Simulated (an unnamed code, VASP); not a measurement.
# Te: VASP beside the unnamed code, part 2 of 2

One calculation is typed for both programs; each brings its own data sets. How far apart do they land? The cell is taken from a series of runs on this material, whose earlier steps may have relaxed, scaled, displaced or heated it; both programs get it as it stands.

VASP 6.6.1 and the unnamed code.

So far: The starting structure; VASP: G0W0 gap, PBE0.

**3. The unnamed code: G0W0 gap, PBE0**

Level of this step: the unnamed code beside VASP: G0W0 on Kohn-Sham DFT, plane waves, PBE0 (unnamed code).

The unnamed code runs on its PAW soft_1 files.

The same cell, functional and mesh now go to the unnamed code, which takes its cutoff from its data sets.

input.yaml

```yaml
crystal:
  lattice:
    - [4.4572, 0.0, 0.0]
    - [-2.2286, 3.8600484297, 0.0]
    - [0.0, 0.0, 5.929]
  atoms:
    - { symbol: Te, position: [0.2633, 0.0, 0.3333333333] }
    - { symbol: Te, position: [0.0, 0.2633, 0.6666666667] }
    - { symbol: Te, position: [0.7367, 0.7367, 0.0] }
kpoints:
  mp_grid: { grid: [6, 6, 4] }
hamiltonian:
  xc: pbe0
  pseudopotentials: { kind: paw, paw: { folder: soft_1 } }
scf:
  occupations: { method: fixed }
gw:
  n_empty_bands: 231
  ecut_chi: 100
  qp_bands: [v2, c2]
  qp_kpoints: band_edges
  screening: { model: contour_deformation }
```

Command:

```console
$ dft run input.yaml --threads 2 --pin off --max-ram 92160MiB --backend cuda --events-out ev --progress --plain --runs-dir out --devices 1 --max-vram 13GiB
```

Numbers of over 12 decimals in the logs are rounded to 6 here.

What it wrote:

```text
GPUs: using 1 of 1 available (devices: 1).
Engine: dft, x86_64-unknown-linux-gnu
Pseudopotentials: kind: paw
Pseudopotential: Te, paw, valence charge 16, recommended cutoff 420 eV (normal), soft_1/Te.paw
Functional definition: PBE0
  parameter a = 0.25
  parameter kappa = 0.804
  parameter beta = 0.066725
  exchange = (1 - a)*pbe_x(kappa = kappa, mu = beta*pi^2/3) + a*exact_x
  correlation = pbe_c(beta = beta)
davidson cushion auto → on  (no smearing: the cushion is to keep the highest requested band from converging to the state above it; pin scf.eigensolver.cushion to override)
device memory: the entry about to start is reckoned to put 1.0 GiB on a device that reports 42.5 GiB free (of which the cap on the GPU budget leaves the run 13.0 GiB)
GPU FFT provider: cuFFT
GPU libraries: cuBLAS 13.8.2, cuFFT 12.4.0, cuSOLVER 12.3.4
Crystal: 3 atoms, lattice volume = 102.008 Å³
Basis set: ecut = 420 eV, 2017 PW (Γ)
Bands: 29, of which v1, the nominal top of the filled ones, is band 24 counted from 1 (23 counted from 0)
Symmetry: 6 space group operations
Space group: P3121 (ITA 152), of the structure as read, at distance tolerance 4.7e-5 Å
k-points: 24 of 144 (time reversal used)
Non-local potential: Te, projectors of the file, l = 0: 2, l = 1: 2, l = 2: 2, l = 3: 1
PAW form: soft (Blöchl's): semilocal exchange-correlation on the pseudo side does not see the compensation charge
PAW frozen core: Te, regenerated for the run's functional, and the local potential with it (the file was generated under x = pbe(κ = 0.804, μ = 0.219515), c = pbe(β = 0.066725))
PAW one-centre angular grid: Te, 590 points (default); XC on 64 Gauss nodes
Initial density: superposition of atomic densities (chi_scale 0.1, normalization cell)
Initial wavefunctions: pseudopotential atomic-orbital guess
GPU buffer pool allocated for 36000 grid points (all kernels)
GPU transforms: local potential and band sums: pruned to the plane-wave sphere, on 30×30×40
Functional: x = pbe(κ = 0.804, μ = 0.219515), c = pbe(β = 0.066725), warm-up for x = 0.75 pbe(κ = 0.804, μ = 0.219515) + 0.25 exact, c = pbe(β = 0.066725)
iter 1 solved again at ethr=4.09e-4 eV; its pass at ethr=1.00e-1 eV (dr2=1.96e-1 eV) is discarded
SCF iter   1: F=—  HF=-20940.144281 eV  |F-HF|=—  |Δ(HF+E_count)|=         —  Δρ=1.60e-2  dr2=1.91e-1  ethr=4.09e-4  ⟨swp⟩=6.4  Hψ=4207  notcnv=0
preconditioner: auto → none  [insulator: Δε(μ)=0.240 eV  Ē_g=8.688 eV  n_scr=22 (ndim 8)  ℏωp=15.6 eV  f_vac=0.011]
SCF iter   2: F=—  HF=-20940.127726 eV  |F-HF|=—  |Δ(HF+E_count)|=   1.66e-2  Δρ=7.41e-3  dr2=3.75e-2  ethr=3.99e-4  ⟨swp⟩=2.0  Hψ=1536  notcnv=0
iter 3 solved again at ethr=6.20e-6 eV; its pass at ethr=7.80e-5 eV (dr2=2.97e-3 eV) is discarded
SCF iter   3: F=—  HF=-20940.130057 eV  |F-HF|=—  |Δ(HF+E_count)|=   2.33e-3  Δρ=1.49e-3  dr2=2.98e-3  ethr=6.20e-6  ⟨swp⟩=3.1  Hψ=3381  notcnv=0
SCF iter   4: F=—  HF=-20940.129295 eV  |F-HF|=—  |Δ(HF+E_count)|=   7.62e-4  Δρ=4.24e-4  dr2=9.02e-5  ethr=6.20e-6  ⟨swp⟩=3.2  Hψ=1982  notcnv=0
SCF iter   5: F=—  HF=-20940.129322 eV  |F-HF|=—  |Δ(HF+E_count)|=   2.77e-5  Δρ=9.82e-5  dr2=9.70e-6  ethr=1.88e-7  ⟨swp⟩=3.8  Hψ=2191  notcnv=0
SCF iter   6: F=-20940.129316 eV  HF=-20940.129316 eV  |F-HF|=2.99e-7  |Δ(HF+E_count)|=   6.13e-6  Δρ=2.10e-5  dr2=4.50e-7  ethr=2.02e-8  ⟨swp⟩=3.0  Hψ=2225  notcnv=0
SCF 1 stopped early in 6 iterations: F = -20940.129316 eV  dr2 = 4.50e-7
  greatest PAW one-centre occupation: 0.998 electrons in one spin orbital (limit 2), on the Te atom at site 0 (counted from 0), in its partial waves of l = 2
device memory: the entry about to start is reckoned to put 1.5 GiB (of the 1.6 GiB reckoned in all, the device holds 0.1 GiB already) on a device that reports 42.4 GiB free (of which the cap on the GPU budget leaves the run 12.9 GiB)
GPU FFT provider: cuFFT
GPU libraries: cuBLAS 13.8.2, cuFFT 12.4.0, cuSOLVER 12.3.4
Initial density: handed on by an earlier stage of this run
Initial wavefunctions: those handed on with the density
GPU buffer pool allocated for 36000 grid points (all kernels)
GPU transforms: local potential and band sums: pruned to the plane-wave sphere, on 30×30×40
Functional: x = 0.75 pbe(κ = 0.804, μ = 0.219515) + 0.25 exact, c = pbe(β = 0.066725)
Exchange kernel: α = 0.2500, full range, Wigner–Seitz truncation, v(0) = 20656.4841 eV·Å³, q-mesh 6×6×4, nearest image of the exchange supercell L = 23.72 Å, pair-density grid 20×20×27, without the augmentation charges, whose exchange is taken in its separable form by FFT convolution over the k-point mesh (sized by the pseudopotential files, 27×27×40 at the most), smooth part of the exact exchange by density-matrix convolution in up to 4.44 GiB of GPU memory as planned if the GPU has room (build and FFT work areas not counted)
Frozen-core exchange: fock
[...]
Frozen-core exchange: fock
SCF iter   1: F=—  HF=-20950.647327 eV  |F-HF|=—  |Δ(HF+E_count)|=         —  Δρ=3.85e-5  dr2=1.31e-6  ethr=2.06e-6  ⟨swp⟩=2.0  Hψ=1536  notcnv=0
preconditioner: auto → none  [insulator: Δε(μ)=1.179 eV  Ē_g=10.542 eV  n_scr=22 (ndim 8)  ℏωp=15.6 eV  f_vac=0.025]
SCF iter   2: F=—  HF=-20950.647330 eV  |F-HF|=—  |Δ(HF+E_count)|=   3.20e-6  Δρ=2.57e-5  dr2=4.99e-7  ethr=2.20e-9  ⟨swp⟩=4.2  Hψ=2842  notcnv=0
[...]
Exchange-term sweep: 16 of 24 (spin, k) points
Exchange-term sweep: 17 of 24 (spin, k) points
Exchange-term sweep: 18 of 24 (spin, k) points
Exchange-term sweep: 20 of 24 (spin, k) points
Exchange-term sweep: 21 of 24 (spin, k) points
Exchange-term sweep: 22 of 24 (spin, k) points
Exchange-term sweep: 23 of 24 (spin, k) points
Exchange-term sweep: 24 of 24 (spin, k) points
G₀W₀ screening: q 1/24
[... further progress lines ...]
hybrid SCF converged: 2 outer / 8 inner (+6 warm-up), last move |dexx| = 2.57e-6 eV, tail = 1.52e-7 eV
Stability not checked: this state was not tested for a lower state beside it, because the functional holds exact exchange (a hybrid, or Hartree-Fock), whose exchange loop this test does not read (fock_operator; see scf.lower_state_search)
Free energy (F): -20950.647330 eV
Frozen-core exchange: fock
Harris-Foulkes:  -20950.647330 eV  (|F-HF|=2.05e-8)
Internal energy: -20950.647330 eV  (E = F + TS)
E sigma→0 (E₀):  -20950.647330 eV
Fermi energy:    8.105349 eV
--- Per-component energies (eV) ---
  E_band       = -921.520103
  E_kinetic    = 513.739440
  E_local      = -4939.492284  (includes V_loc(G=0)·N_el)
  E_nonlocal   = 189.932170
  E_hartree    = 2458.979528
  E_xc         = -283.332229
  E_vxc        = -236.484420  (∫ρ·V_xc dr)
  E_exx        = -154.843031  (= α·E_x^exact, valence–valence)
  E_paw        = -13948.226599  (= ΣΔE_a)
  E_vpaw       = -1057.490165  (= ΣTr[D̂ρ^β])
  E_aug_tail   = 0.000271  (compensation charges beyond the density's cutoff)
  E_ewald      = -4786.899832
  E_core_change = -0.504765  (= ΣΔE_core)
  E_smearing   = -0.000000  (= −TS)
  E_closure    = -0.000000  (closes the sum)
  Σ components = -20950.647330   (vs F -20950.647330, Δ=3.64e-12)
--- Band table (eV; the first three rows and the last of 24) ---
  k-point 0: bands = [... 20 lower, 5.0749, 6.1695, 6.1695, 7.1525, 10.2740, 10.2740]
  k-point 1: bands = [... 20 lower, 5.3114, 6.3217, 6.4297, 7.0844, 9.9229, 9.9320]
  k-point 2: bands = [... 20 lower, 5.1133, 6.4700, 6.8439, 6.8439, 9.6765, 9.7961]
  k-point 23: bands = [... 20 lower, 2.4436, 6.8927, 8.1053, 8.1053, 9.2850, 10.6799]
  guard bands above this table: 3 of the run's 29 bands. The solve was not asked for them (output.publish_guard_bands: true or output.eigenvalues: true publishes all)
--- G₀W₀: contour deformation, 7 samples at zero and on the imaginary axis and 1 off it, 144 q-points, 231 empty bands' worth ---
  eigenvalues of the whole cell's RPA ε∞ on this k-mesh (on a slab, of 1 + 4πα/V) = 15.4085, 15.4085, 20.5067; static W/v taken at q = 0 is 0.058349
  gw.qp_kpoints: band_edges: 10 of 24 stored k-points solved, in 1 pass; an edge of the gap read off the rows below is read off those points alone
    valence top: of the k-points left out ik 20 came nearest to being solved in a further pass, in band 24 (counted from 1, as in the quasiparticle table): it holds the edge there only if its correction is more favourable than any solved in that band by at least 0.549 eV; those differ by 0.062 eV
    conduction bottom: of the k-points left out ik 1 came nearest to being solved in a further pass, in band 26 (counted from 1, as in the quasiparticle table): it holds the edge there only if its correction is more favourable than any solved in that band by at least 0.531 eV; those differ by 0.062 eV
    ik  band        ε_KS         Σx   Σc(E_QP)       V_xc       Z   E_QP_lin       E_QP  E_QP is
     2    23      6.8439   -15.4139     1.2767   -14.3636  0.7689     7.0694     7.0703  root
     2    24      6.8439   -15.4139     1.2767   -14.3636  0.7689     7.0694     7.0703  root
     2    25      9.6765   -10.0230    -3.0453   -12.8047  0.7829     9.4138     9.4130  root
     2    26      9.7961    -9.4257    -3.2901   -12.4381  0.7901     9.5194     9.5184  root
     3    23      7.0190   -15.5439     1.1729   -14.5966  0.7716     7.2438     7.2446  root
     3    24      7.1969   -15.3204     1.0523   -14.4762  0.7749     7.4044     7.4050  root
     3    25     10.0634   -10.3097    -3.2427   -13.3074  0.7829     9.8192     9.8184  root
     3    26     10.1853   -10.3078    -3.2949   -13.3468  0.7792     9.9303     9.9294  root
     4    23      6.9464   -15.3405     1.1807   -14.3799  0.7714     7.1658     7.1666  root
     4    24      7.1343   -15.6078     0.9931   -14.8382  0.7749     7.3571     7.3579  root
     4    25      9.8587   -10.2142    -3.0890   -13.0477  0.7842     9.6041     9.6032  root
     4    26     10.1026    -9.9516    -3.3028   -12.9913  0.7844     9.8404     9.8395  root
     7    23      6.9360   -15.2610     0.9951   -14.4747  0.7747     7.1442     7.1448  root
     7    24      7.1256   -15.5261     1.1269   -14.6155  0.7736     7.3412     7.3419  root
     7    25     10.1192   -10.0094    -3.2293   -12.9768  0.7840     9.8582     9.8572  root
     7    26     10.3285    -9.7841    -3.3476   -12.8600  0.7825    10.0578    10.0567  root
     8    23      6.5198   -15.0720     1.1240   -14.1773  0.7689     6.7481     6.7491  root
     8    24      7.5361   -14.9263     0.6559   -14.4461  0.7820     7.7114     7.7118  root
     8    25      9.9646   -10.4997    -3.0222   -13.2773  0.7853     9.7206     9.7199  root
     8    26     10.6891    -9.8248    -3.3347   -12.8870  0.7795    10.4177    10.4166  root
    11    23      6.8492   -14.9582     1.0054   -14.1581  0.7740     7.0539     7.0546  root
    11    24      7.1130   -15.5328     1.0876   -14.6590  0.7746     7.3261     7.3268  root
    11    25     10.1052    -9.9073    -3.1973   -12.8369  0.7860     9.8385     9.8376  root
    11    26     10.2414    -9.7198    -3.2946   -12.7457  0.7843     9.9736     9.9726  root
[...]
19    23      6.7911   -15.1046     0.9269   -14.3993  0.7729     7.0119     7.0127  root
    19    24      7.7010   -15.1489     0.6197   -14.7094  0.7826     7.8808     7.8812  root
    19    25     10.0987   -10.7822    -3.0732   -13.6213  0.7817     9.8654     9.8647  root
    19    26     10.8842   -10.2318    -3.3488   -13.3190  0.7739    10.6237    10.6226  root
    23    23      8.1053   -15.5141     0.6040   -15.0782  0.7847     8.2732     8.2735  root
    23    24      8.1053   -15.5141     0.6040   -15.0782  0.7847     8.2732     8.2735  root
    23    25      9.2850   -10.5254    -3.0363   -13.3678  0.7890     9.0915     9.0911  root
    23    26     10.6799   -10.0560    -3.3317   -13.1398  0.7773    10.4330    10.4320  root
```

Elapsed: 1.8 min, on 1 × NVIDIA H100 80GB HBM3 (shared by up to 6 runs) with 2 threads of AMD EPYC 7R13 (Zen 3), shared host; peak memory 1.9 GiB.

**4. Comparison**

Known differences besides the potentials themselves: exact exchange at q = 0 is treated differently, which shows on coarse meshes; VASP keeps PBE cores, the unnamed code makes them for the functional; fixed occupations in the unnamed code, narrow Gaussian smearing in VASP; the data sets hold 48 valence electrons in the unnamed code (on its PAW soft_1 files) and 18 in VASP; the cutoff is 420 eV in the unnamed code and 300 eV in VASP; the unnamed code integrates over frequency by contour deformation, VASP on a grid of NOMEGA points; the unnamed code's G0W0 levels solve the quasiparticle equation, VASP's are linearised. Total energies have different zeros and are not compared.

Compared:

| quantity | unnamed code | VASP | difference |
| --- | --- | --- | --- |
| G0W0 gap on the mesh (eV) | 0.82 | 0.83 | -0.02 |
| Kohn-Sham gap under it (eV) | 1.18 | 1.18 | 0.00 |

**5. Results**

| Item | Value |
| --- | --- |
| difference in G0W0 gap on the mesh (G0W0 gap, PBE0) | -0.017 eV |

In words: The difference in G0W0 gap on the mesh is -0.017 eV (G0W0 gap, PBE0). The data sets hold unlike numbers of valence electrons (48 in the unnamed code and 18 in VASP), so part of the differences may come from the potentials. How closely two codes agree says nothing of how well the functional describes the real material.

[Lines on the potential files, build, host, timing and source positions are cut from VASP's logs without a mark.]

[Logs are printed without paths, hosts, clocks, repeated set-up lines and the standing remarks that a program may print on its own settings, such as how far it seeks lower states.]

[Hosts, paths, dates, database ids (printed as entryN), source tags and the programs' standing remarks are cut or masked in the printed files.]

[VASP runs that did not converge can be left out without a line of their own.]
